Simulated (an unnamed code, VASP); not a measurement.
# SnS2 (Berndtite-2T): VASP beside the unnamed code, part 2 of 2

One calculation is typed for both programs; each brings its own data sets and cutoff. How far apart do they land?

VASP 6.6.1 and the unnamed code.

So far: Set-up; the unnamed code: band structure, HSE06; VASP: band structure, HSE06.

The database entry behind the starting cell differs from later determinations by our own check (c about 0.5 % short), so it need not match the best structure at ambient conditions.

## Step 4: Side by side

Known differences besides the PAW data sets themselves: exact exchange at q = 0 is treated differently, which shows on coarse meshes; VASP keeps PBE cores, the unnamed code makes them for the functional; the cutoff is 420 eV in the unnamed code and 400 eV in VASP; VASP takes a coarser grid for exact exchange (PRECFOCK = Fast). Total energies have different zeros and are not compared.

Compared:

| quantity | unnamed code | VASP | difference |
| --- | --- | --- | --- |
| gap over the path points (eV) | 2.322 | 2.327 | -0.005 |

Forces (eV/Å; atoms numbered as in POSCAR):

| atom | unnamed code x, y, z | VASP x, y, z |
| --- | --- | --- |
| Sn1 | 0.000, 0.000, 0.000 | 0.000, 0.000, 0.000 |
| S2 | 0.000, 0.000, -0.282 | 0.000, 0.000, -0.293 |
| S3 | 0.000, 0.000, 0.282 | 0.000, 0.000, 0.293 |

Levels at points of the path, from each program's valence-band top (eV; 4 filled, then empty):

| k (reciprocal lattice) | unnamed code | VASP |
| --- | --- | --- |
| 0.000 0.000 0.000 | -0.70 -0.37 -0.37 -0.02 2.96 4.63 6.57 | -0.69 -0.36 -0.36 -0.02 2.99 4.65 6.59 |
| 0.400 0.000 0.000 | -3.10 -2.67 -0.82 -0.26 2.75 5.62 7.09 | -3.10 -2.66 -0.82 -0.25 2.76 5.65 7.10 |
| 0.400 0.200 0.000 | -3.63 -3.02 -1.47 -1.21 3.05 7.38 7.46 | -3.62 -3.01 -1.46 -1.21 3.06 7.41 7.48 |
| 0.200 0.200 0.000 | -3.77 -1.83 -1.56 -0.37 3.58 7.23 7.38 | -3.77 -1.82 -1.55 -0.37 3.58 7.25 7.41 |
| 0.067 0.067 0.000 | -1.53 -0.53 -0.38 0.00 3.70 5.38 6.18 | -1.52 -0.52 -0.37 0.00 3.72 5.40 6.20 |
| 0.000 0.000 0.100 | -0.71 -0.35 -0.35 -0.24 3.12 4.64 6.54 | -0.70 -0.34 -0.34 -0.24 3.15 4.66 6.56 |
| 0.000 0.000 0.500 | -0.79 -0.79 -0.22 -0.22 4.17 4.72 6.28 | -0.78 -0.78 -0.21 -0.21 4.20 4.74 6.30 |
| 0.400 0.000 0.500 | -2.49 -1.99 -0.95 -0.62 2.55 5.82 6.88 | -2.48 -2.00 -0.94 -0.61 2.56 5.85 6.89 |
| 0.400 0.200 0.500 | -4.02 -3.10 -0.56 -0.39 3.62 6.36 6.85 | -4.01 -3.09 -0.56 -0.39 3.63 6.37 6.87 |
| 0.200 0.200 0.500 | -3.28 -2.31 -0.81 -0.74 3.77 6.47 7.51 | -3.28 -2.30 -0.80 -0.73 3.78 6.48 7.53 |

The forces differ by 5.3 meV/Å r.m.s., which is 3.8 % of the r.m.s. force of 0.14 eV/Å (both taken over all components). Among the levels compared (up to four filled and three empty ones at each point), filled levels agree within 14 meV and empty ones within 31 meV.

## Step 5: unnamed code: band structure, HSEsol

The same path points are solved in both programs, so levels can be compared one by one.

File input.yaml:

```yaml
crystal:
  lattice:
    - [3.639, 0.0, 0.0]
    - [-1.8195, 3.1514664444, 0.0]
    - [0.0, 0.0, 5.868]
  atoms:
    - { symbol: Sn, position: [0.0, 0.0, 0.0] }
    - { symbol: S, position: [0.3333333333, 0.6666666667, 0.25] }
    - { symbol: S, position: [0.6666666667, 0.3333333333, 0.75] }
hamiltonian:
  xc:
    exchange: hjs_pbesol
    correlation: pbesol
    exx: { coeff: 0.25, omega: 0.2 }
  pseudopotentials: { kind: paw }
kpoints:
  mp_grid: { grid: [4, 4, 3] }
  band_path:
    path:
      - [0.0, 0.0, 0.0]
      - [0.4, 0.0, 0.0]
      - [0.4, 0.2, 0.0]
      - [0.2, 0.2, 0.0]
      - [0.06667, 0.06667, 0.0]
      - [0.0, 0.0, 0.1]
      - [0.0, 0.0, 0.5]
      - [0.4, 0.0, 0.5]
      - [0.4, 0.2, 0.5]
      - [0.2, 0.2, 0.5]
      - [0.5, 0.0, 0.4]
      - [0.5, 0.0, 0.3]
      - [0.33333, 0.33333, 0.0]
      - [0.33333, 0.33333, 0.5]
    npoints: 1
scf:
  occupations: { method: gaussian, width: 0.02 }
  n_extra_bands: 7
output:
  forces: true
  stress: true
  eigenvalues: true
```

Launch:

```
$ dft run input.yaml --threads 4 --pin off --max-ram 9216MiB --backend cpu --events-out ev --progress --plain --runs-dir out
```

Numbers of over 12 decimals in the logs are rounded to 6 here.

Log:

```text
[...]
Crystal: 3 atoms, lattice volume = 67.295 Å³
Basis set: ecut = 420 eV, 1315 PW (Γ), exchange–correlation on 50×50×80 points (8 copies of the dense FFT grid, shifted against one another)
Bands: 20, of which v1, the nominal top of the filled ones, is band 13 counted from 1 (12 counted from 0)
Symmetry: 12 space group operations
[...]
k-points: 9 of 48
[...]
--- Band table (eV; the first three rows and the last of 9) ---
  k-point 0: bands = [... 9 lower, 5.2727, 5.6125, 5.6125, 5.9605, 8.8238, 10.4925, 12.4670, 12.4670, ... 3 higher]
  k-point 1: bands = [... 9 lower, 5.1953, 5.1953, 5.7300, 5.7300, 9.8173, 10.5675, 12.2423, 12.2423, ... 3 higher]
  k-point 2: bands = [... 9 lower, 3.6028, 3.9224, 5.7568, 5.8534, 9.5057, 11.6457, 13.2829, 13.3545, ... 3 higher]
  k-point 8: bands = [... 9 lower, 2.1430, 3.0303, 4.7804, 5.6385, 9.6641, 12.2562, 13.3246, 14.1765, ... 3 higher]
[key lines of the parts left out:]
Free energy (F): -7756.278322 eV
Fermi energy:    7.082587 eV
P = ⅓ Tr σ = -0.7556 GPa (-7.556 kbar)
```

The job ended after 28 s (4 threads of Arm Neoverse V1, shared host; peak memory 0.76 GiB; 1.7 min of CPU time).

## Step 6: VASP: band structure, HSEsol

The same cell, functional, mesh and smearing now go to VASP, with its own data sets and cutoff.

File INCAR:

```
SYSTEM = SnS2
PREC = Accurate
ENCUT = 400
EDIFF = 1E-06
NELM = 100
ISMEAR = 0
SIGMA = 0.02
LREAL = .FALSE.
ALGO = Normal
LHFCALC = .TRUE.
AEXX = 0.25
GGA = PS
HFSCREEN = 0.2
LASPH = .TRUE.
NBANDS = 19
PRECFOCK = Fast
LORBIT = 11
LWAVE = .FALSE.
LCHARG = .FALSE.
KPAR = 4
```

File POSCAR:

```
SnS2
1.0
    3.6390000000      0.0000000000      0.0000000000
   -1.8195000000      3.1514664444      0.0000000000
    0.0000000000      0.0000000000      5.8680000000
Sn S
1 2
Direct
    0.0000000000      0.0000000000      0.0000000000
    0.3333333333      0.6666666667      0.2500000000
    0.6666666667      0.3333333333      0.7500000000
```

File KPOINTS:

```
Automatic mesh
0
Gamma
4 4 3
0 0 0
```

File KPOINTS_OPT:

```
Line mode
6
Line-mode
Reciprocal
  0.00000000   0.00000000   0.00000000 GAMMA
  0.50000000   0.00000000   0.00000000 M

  0.50000000   0.00000000   0.00000000 M
  0.33333333   0.33333333   0.00000000 K

  0.33333333   0.33333333   0.00000000 K
  0.00000000   0.00000000   0.00000000 GAMMA

  0.00000000   0.00000000   0.00000000 GAMMA
  0.00000000   0.00000000   0.50000000 A

  0.00000000   0.00000000   0.50000000 A
  0.50000000   0.00000000   0.50000000 L

  0.50000000   0.00000000   0.50000000 L
  0.33333333   0.33333333   0.50000000 H

  0.33333333   0.33333333   0.50000000 H
  0.00000000   0.00000000   0.50000000 A

  0.50000000   0.00000000   0.50000000 L
  0.50000000   0.00000000   0.00000000 M

  0.33333333   0.33333333   0.00000000 K
  0.33333333   0.33333333   0.50000000 H
```

Potentials, in the order of the species: Sn_d and S (PBE family, release 64).

Launch:

```
$ mpirun -np 4 vasp_std
```

Log:

```text
[banner, memory and clock lines left out]
running    4 mpi-ranks, on    1 nodes
[...]
|                                                                             |
|               ----> ADVICE to this user running VASP <----                  |
|                                                                             |
|     You enforced a specific xc type in the INCAR file but a different       |
|     [... a line on the potential file left out ...]
|     I HOPE YOU KNOW WHAT YOU ARE DOING!                                     |
|                                                                             |

 LDA part: xc-table for (Slater+PW92), standard interpolation
 found WAVECAR, reading the header
 POSCAR, INCAR and KPOINTS ok, starting setup
[...]
reading WAVECAR
 the WAVECAR file was read successfully
 initial charge from wavefunction
 entering main loop
       N       E                     dE             d eps       ncg     rms          rms(c)
[...]
DAV:   8    -0.168913065676E+02    0.14129E-05   -0.13760E-06   272   0.923E-03    0.316E-02
DAV:   9    -0.168913062024E+02    0.36516E-06   -0.61028E-07   210   0.627E-03
   1 F= -.16891306E+02 E0= -.16891306E+02  d E =-.380348E-15
 Start KPOINTS_OPT (optional k-point list driver)
k-point batch [1-9\54]
       N       E                     dE             ncg
DAV:   1     0.363860178819E+03   -0.42208E+04      348
DAV:   2    -0.157917863945E+04   -0.19430E+04      372
DAV:   3    -0.183713034147E+04   -0.25795E+03      399
DAV:   4    -0.185542909679E+04   -0.18299E+02      408
DAV:   5    -0.185587878278E+04   -0.44969E+00      499
DAV:   6    -0.185588542617E+04   -0.66434E-02      468
DAV:   7    -0.185588551867E+04   -0.92501E-04      513
DAV:   8    -0.185588551950E+04   -0.82906E-06      374
[...]
k-point batch [46-54\54]
       N       E                     dE             ncg
DAV:   1     0.123370910440E+03   -0.72768E+04      356
DAV:   2    -0.170264881081E+04   -0.18260E+04      375
DAV:   3    -0.191137534301E+04   -0.20873E+03      399
DAV:   4    -0.192031756954E+04   -0.89422E+01      443
DAV:   5    -0.192055921505E+04   -0.24165E+00      505
DAV:   6    -0.192056369591E+04   -0.44809E-02      500
DAV:   7    -0.192056375371E+04   -0.57798E-04      529
DAV:   8    -0.192056375418E+04   -0.46982E-06      401
```

Hardware: 4 MPI ranks of AMD EPYC 7R43 (Zen 3), shared host.

From OUTCAR (step 6):

```text
 POSITION                                       TOTAL-FORCE (eV/Angst)
 -----------------------------------------------------------------------------------
      0.00000      0.00000      0.00000        -0.000000      0.000000      0.000000
     -0.00000      2.10098      1.46700         0.000000     -0.000000     -0.377332
      1.81950      1.05049      4.40100        -0.000000      0.000000      0.377332
 -----------------------------------------------------------------------------------
    total drift:                                0.000000      0.000002      0.000001

  FREE ENERGIE OF THE ION-ELECTRON SYSTEM (eV)
  ---------------------------------------------------
  free  energy   TOTEN  =       -16.8913062024 eV

  energy  without entropy=      -16.8913062024  energy(sigma->0) =      -16.89130620

[... 2 parts as in an earlier step ...]

[... 1 further part left out ...]
[key lines of the parts left out:]
E-fermi :   4.2090
```

## Step 7: Differences

Both answers:

| quantity | unnamed code | VASP | difference |
| --- | --- | --- | --- |
| gap over the path points (eV) | 2.225 | 2.232 | -0.007 |

Forces (eV/Å; atoms numbered as in POSCAR):

| atom | unnamed code x, y, z | VASP x, y, z |
| --- | --- | --- |
| Sn1 | 0.000, 0.000, 0.000 | 0.000, 0.000, 0.000 |
| S2 | 0.000, 0.000, -0.371 | 0.000, 0.000, -0.377 |
| S3 | 0.000, 0.000, 0.371 | 0.000, 0.000, 0.377 |

Levels at points of the path, from each program's valence-band top (eV; 4 filled, then empty):

| k (reciprocal lattice) | unnamed code | VASP |
| --- | --- | --- |
| 0.000 0.000 0.000 | -0.71 -0.37 -0.37 -0.02 2.84 4.51 6.49 | -0.70 -0.36 -0.36 -0.02 2.88 4.54 6.51 |
| 0.400 0.000 0.000 | -3.14 -2.70 -0.84 -0.26 2.67 5.51 6.98 | -3.14 -2.68 -0.85 -0.25 2.68 5.53 7.00 |
| 0.400 0.200 0.000 | -3.67 -3.05 -1.50 -1.24 2.97 7.29 7.34 | -3.66 -3.05 -1.49 -1.24 2.98 7.32 7.37 |
| 0.200 0.200 0.000 | -3.81 -1.85 -1.59 -0.38 3.51 7.14 7.29 | -3.81 -1.85 -1.58 -0.38 3.52 7.16 7.32 |
| 0.067 0.067 0.000 | -1.55 -0.54 -0.38 0.00 3.61 5.28 6.08 | -1.54 -0.53 -0.37 0.00 3.63 5.30 6.10 |
| 0.000 0.000 0.100 | -0.72 -0.35 -0.35 -0.25 3.01 4.52 6.46 | -0.71 -0.34 -0.34 -0.25 3.04 4.55 6.48 |
| 0.000 0.000 0.500 | -0.80 -0.80 -0.22 -0.22 4.09 4.60 6.19 | -0.79 -0.79 -0.21 -0.21 4.12 4.62 6.21 |
| 0.400 0.000 0.500 | -2.51 -2.02 -0.97 -0.63 2.46 5.71 6.77 | -2.50 -2.02 -0.97 -0.62 2.47 5.74 6.79 |
| 0.400 0.200 0.500 | -4.06 -3.13 -0.57 -0.40 3.55 6.25 6.76 | -4.05 -3.13 -0.56 -0.39 3.56 6.27 6.78 |
| 0.200 0.200 0.500 | -3.31 -2.33 -0.82 -0.76 3.71 6.37 7.42 | -3.31 -2.33 -0.81 -0.75 3.71 6.38 7.45 |

The forces differ by 2.9 meV/Å r.m.s., which is 1.6 % of the r.m.s. force of 0.18 eV/Å (both taken over all components). Among the levels compared (up to four filled and three empty ones at each point), filled levels agree within 12 meV and empty ones within 32 meV.

## Step 8: Summary of results

```json
{
  "difference in gap over the path points (band structure, HSE06)": "-0.0054 eV",
  "difference in gap over the path points (band structure, HSEsol)": "-0.0074 eV"
}
```

The difference in gap over the path points is -0.0074 eV (band structure, HSEsol), within the 0.08 eV picked in this series as the mark of a large difference. How closely two codes agree says nothing of how well the functional describes the real material.

[Lines on the potential files, build, host, timing and source positions are cut from VASP's logs without a mark.]

[Logs are printed without paths, hosts, clocks, repeated set-up lines and the standing remarks that a program may print on its own settings, such as how far it seeks lower states.]

[Hosts, paths, dates, database ids (printed as entryN), source tags and the programs' standing remarks are cut or masked in the printed files.]
